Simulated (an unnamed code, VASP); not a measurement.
# Al2P3H3O9 (P6_3/m) in two plane-wave programs, part 2 of 2

One calculation is typed for both programs; each brings its own data sets. How far apart do they land? Of the first pair: The structure shown is the start of the unnamed-code relaxation below; VASP solves that cell, so the two are compared at the walk's first step.

VASP 6.6.1 and the unnamed code.

So far. Step 3 (VASP: single point, PBEsol, start cell, pair 1): The run ends at a pressure of -2.29 GPa, with forces up to 0.24 eV/Å.

### 4. Comparison

Known differences besides the potentials themselves: the cutoff is 420 eV in the unnamed code and 520 eV in VASP (PREC = Accurate, projectors in real space); the unnamed code makes its cores anew for this functional, VASP keeps those of its PBE data sets. Total energies have different zeros and are not compared.

Forces on 7 of the 34 atoms, those with the largest forces and the largest differences (eV/Å; atoms numbered as in POSCAR):

| atom | unnamed code x, y, z | VASP x, y, z |
| --- | --- | --- |
| H6 | 0.046, 0.124, 0.000 | 0.042, 0.112, 0.000 |
| P11 | 0.199, -0.199, 0.000 | 0.167, -0.174, 0.000 |
| P12 | -0.073, -0.272, 0.000 | -0.067, -0.232, 0.000 |
| P13 | -0.272, -0.072, 0.000 | -0.235, -0.058, 0.000 |
| P14 | 0.272, 0.072, 0.000 | 0.235, 0.058, 0.000 |
| P15 | -0.199, 0.199, 0.000 | -0.167, 0.174, 0.000 |
| P16 | 0.073, 0.272, 0.000 | 0.067, 0.232, 0.000 |

The forces differ by 15 meV/Å r.m.s., which is 19.4 % of the r.m.s. force of 0.078 eV/Å (both taken over all components).

### 5. The unnamed code: relaxation, PBEsol

This run makes the geometry at which the two programs are then compared. The cell compared in this pair holds 385.71 Å³, against 396.33 Å³ for the pair before.

The structure compared here is the end of the unnamed-code relaxation.

This is the run of step 2 again, met here at its other cell.

### 6. VASP: single point, PBEsol, relaxed cell, pair 2

The same cell, functional, mesh and smearing now go to VASP, with its own data sets.

File INCAR:

```
SYSTEM = Al2P3H3O9
PREC = Accurate
ENCUT = 600
EDIFF = 1E-06
NELM = 120
ISMEAR = -1
SIGMA = 0.01
LREAL = Auto
ALGO = Normal
GGA = PS
NBANDS = 104
LORBIT = 11
LWAVE = .FALSE.
LCHARG = .FALSE.
ISIF = 2
LASPH = .TRUE.
GGA_COMPAT = .FALSE.
EFERMI = MIDGAP
KPAR = 4
```

File POSCAR:

```
Al2P3H3O9
1.0
    7.9038241865      0.0000000000      0.0000000000
   -3.9519120932      6.8449125325      0.0000000000
    0.0000000000      0.0000000000      7.1293720747
Al H P O
4 6 6 18
Direct
    0.6666666666      0.3333333332      0.4445601959
    0.3333333332      0.6666666666      0.9445601959
    0.3333333332      0.6666666666      0.5554398041
    0.6666666666      0.3333333332      0.0554398041
    0.8399989788      0.0143380716      0.2500000000
    0.8256609071      0.8399989788      0.7500000000
    0.0143380716      0.1743390927      0.7500000000
    0.9856619282      0.8256609071      0.2500000000
    0.1743390927      0.1600010210      0.2500000000
    0.1600010210      0.9856619282      0.7500000000
    0.0496429614      0.6882910124      0.2500000000
    0.6882910124      0.6386480508      0.7500000000
    0.6386480508      0.9503570384      0.2500000000
    0.3613519490      0.0496429614      0.7500000000
    0.9503570384      0.3117089874      0.7500000000
    0.3117089874      0.3613519490      0.2500000000
    0.5178299583      0.3803563116      0.2500000000
    0.1374736466      0.5178299583      0.7500000000
    0.3803563116      0.8625263532      0.7500000000
    0.6196436882      0.1374736466      0.2500000000
    0.7214682685      0.5563986734      0.5702392684
    0.1650695950      0.7214682685      0.0702392684
    0.5563986734      0.8349304048      0.0702392684
    0.4436013264      0.1650695950      0.5702392684
    0.8349304048      0.2785317313      0.5702392684
    0.2785317313      0.4436013264      0.0702392684
    0.2785317313      0.4436013264      0.4297607316
    0.8349304048      0.2785317313      0.9297607316
    0.4436013264      0.1650695950      0.9297607316
    0.5563986734      0.8349304048      0.4297607316
    0.1650695950      0.7214682685      0.4297607316
    0.7214682685      0.5563986734      0.9297607316
    0.4821700415      0.6196436882      0.7500000000
    0.8625263532      0.4821700415      0.2500000000
```

File KPOINTS:

```
Automatic mesh
0
Gamma
4 4 4
0 0 0
```

PAW data sets: Al, H, P and O (PBE family, release 64).

Started as:

```
mpirun -np 4 vasp_std
```

Numbers of over 12 decimals in the logs are rounded to 6 here.

The log of the run:

```text
[banner, memory and clock lines left out]
running    4 mpi-ranks, on    1 nodes
[...]
[... a notice as in an earlier step ...]

 LDA part: xc-table for (Slater+PW92), standard interpolation
 POSCAR, INCAR and KPOINTS ok, starting setup
[...]
entering main loop
       N       E                     dE             d eps       ncg     rms          rms(c)
DAV:   1     0.103735690973E+04    0.10374E+04   -0.86817E+04  2504   0.155E+03
DAV:   2    -0.173620424324E+03   -0.12110E+04   -0.11751E+04  3064   0.328E+02
DAV:   3    -0.259676631631E+03   -0.86056E+02   -0.85523E+02  2992   0.927E+01
DAV:   4    -0.261070933744E+03   -0.13943E+01   -0.13900E+01  3088   0.124E+01
[...]
DAV:  14    -0.235759950499E+03   -0.40294E-04   -0.24822E-05  2944   0.195E-02    0.126E-02
DAV:  15    -0.235759960032E+03   -0.95327E-05   -0.13999E-05  2600   0.121E-02    0.397E-03
DAV:  16    -0.235759960277E+03   -0.24478E-06   -0.87808E-07  2216   0.504E-03
   1 F= -.23575996E+03 E0= -.23575996E+03  d E =0.000000E+00
```

Hardware: 4 MPI ranks of AMD EPYC 7R43 (Zen 3), shared host.

From OUTCAR (step 6):

```text
  Total       -1.0289185     -1.0289185     -1.0317010     -0.0000001     -0.0000000      0.0000000
  in kB       -4.2740056     -4.2740056     -4.2855640     -0.0000004     -0.0000000      0.0000000
  external PRESSURE =      -4.2778584 kB  Pullay stress =       0.0000000 kB

 POSITION                                       TOTAL-FORCE (eV/Angst)
 -----------------------------------------------------------------------------------
      3.95191      2.28164      3.16944        -0.000000      0.000000     -0.034086
     -0.00000      4.56328      6.73412        -0.000000      0.000000     -0.034086
     -0.00000      4.56328      3.95994        -0.000000      0.000000      0.034086
      3.95191      2.28164      0.39525        -0.000000      0.000000      0.034086
      6.58254      0.09814      1.78234        -0.013405     -0.003089      0.000000
      3.20628      5.74972      5.34703        -0.004027     -0.013153     -0.000000
     -0.57565      1.19334      5.34703        -0.009378      0.010064      0.000000
      4.52756      5.65158      1.78234         0.009378     -0.010064     -0.000000
      0.74564      1.09519      1.78234         0.004027      0.013153      0.000000
     -2.63063      6.74677      5.34703         0.013405      0.003089      0.000000
     -2.32770      4.71129      1.78234        -0.030485      0.012408      0.000000
      2.91625      4.37149      5.34703        -0.004497      0.032605      0.000000
      1.29203      6.50511      1.78234         0.025989      0.020197      0.000000
      2.65988      0.33980      5.34703        -0.025989     -0.020197      0.000000
[...]
-----------------------------------------------------------------------------------
    total drift:                                0.000010      0.000017      0.000000

  FREE ENERGIE OF THE ION-ELECTRON SYSTEM (eV)
  ---------------------------------------------------
  free  energy   TOTEN  =      -235.7599602768 eV

  energy  without entropy=     -235.7599602768  energy(sigma->0) =     -235.75996028

[... 1 part as in an earlier step ...]

[... 2 further parts left out ...]
[key lines of the parts left out:]
E-fermi :   4.0691
```

The run ends at a pressure of -0.43 GPa, with forces up to 0.034 eV/Å.

### 7. Differences

What differs besides the data sets and the points named for the pairs above, as far as they apply: the cutoff is 420 eV in the unnamed code and 600 eV in VASP (PREC = Accurate, projectors in real space); the unnamed code's pressure holds a Pulay correction, VASP's none. Total energies have different zeros and are not compared.

Compared:

| quantity | unnamed code | VASP | difference |
| --- | --- | --- | --- |
| pressure (GPa) | 0.00 | -0.43 | +0.43 |
| gap on the k mesh (eV) | 6.338 | 6.303 | +0.035 |

The largest component of a force difference here is 39 meV/Å. A gap on the mesh is an upper bound, since the band edges may lie between its points.

### 8. Results

- r.m.s. force difference (single point, PBEsol, start cell, pair 1): 15 meV/Å
- r.m.s. force difference (single point, PBEsol, relaxed cell, pair 2): 15 meV/Å

In words: The r.m.s. force difference is 15 meV/Å (single point, PBEsol, relaxed cell, pair 2), beyond the 12 meV/Å picked in this series as the mark of a large difference. What causes the difference of the single point, PBEsol, start cell, pair 1 pair stays open here. What causes the difference of the single point, PBEsol, relaxed cell, pair 2 pair stays open here. Such differences can come from data sets, numerical settings and the points named under the comparisons, not from the functional's error against experiment.

[Lines on the potential files, build, host, timing and source positions are cut from VASP's logs without a mark.]

[Logs are printed without paths, hosts, clocks, repeated set-up lines and the standing remarks that a program may print on its own settings, such as how far it seeks lower states.]

[Hosts, paths, dates, database ids (printed as entryN), source tags and the programs' standing remarks are cut or masked in the printed files.]

[VASP runs that did not converge can be left out without a line of their own.]
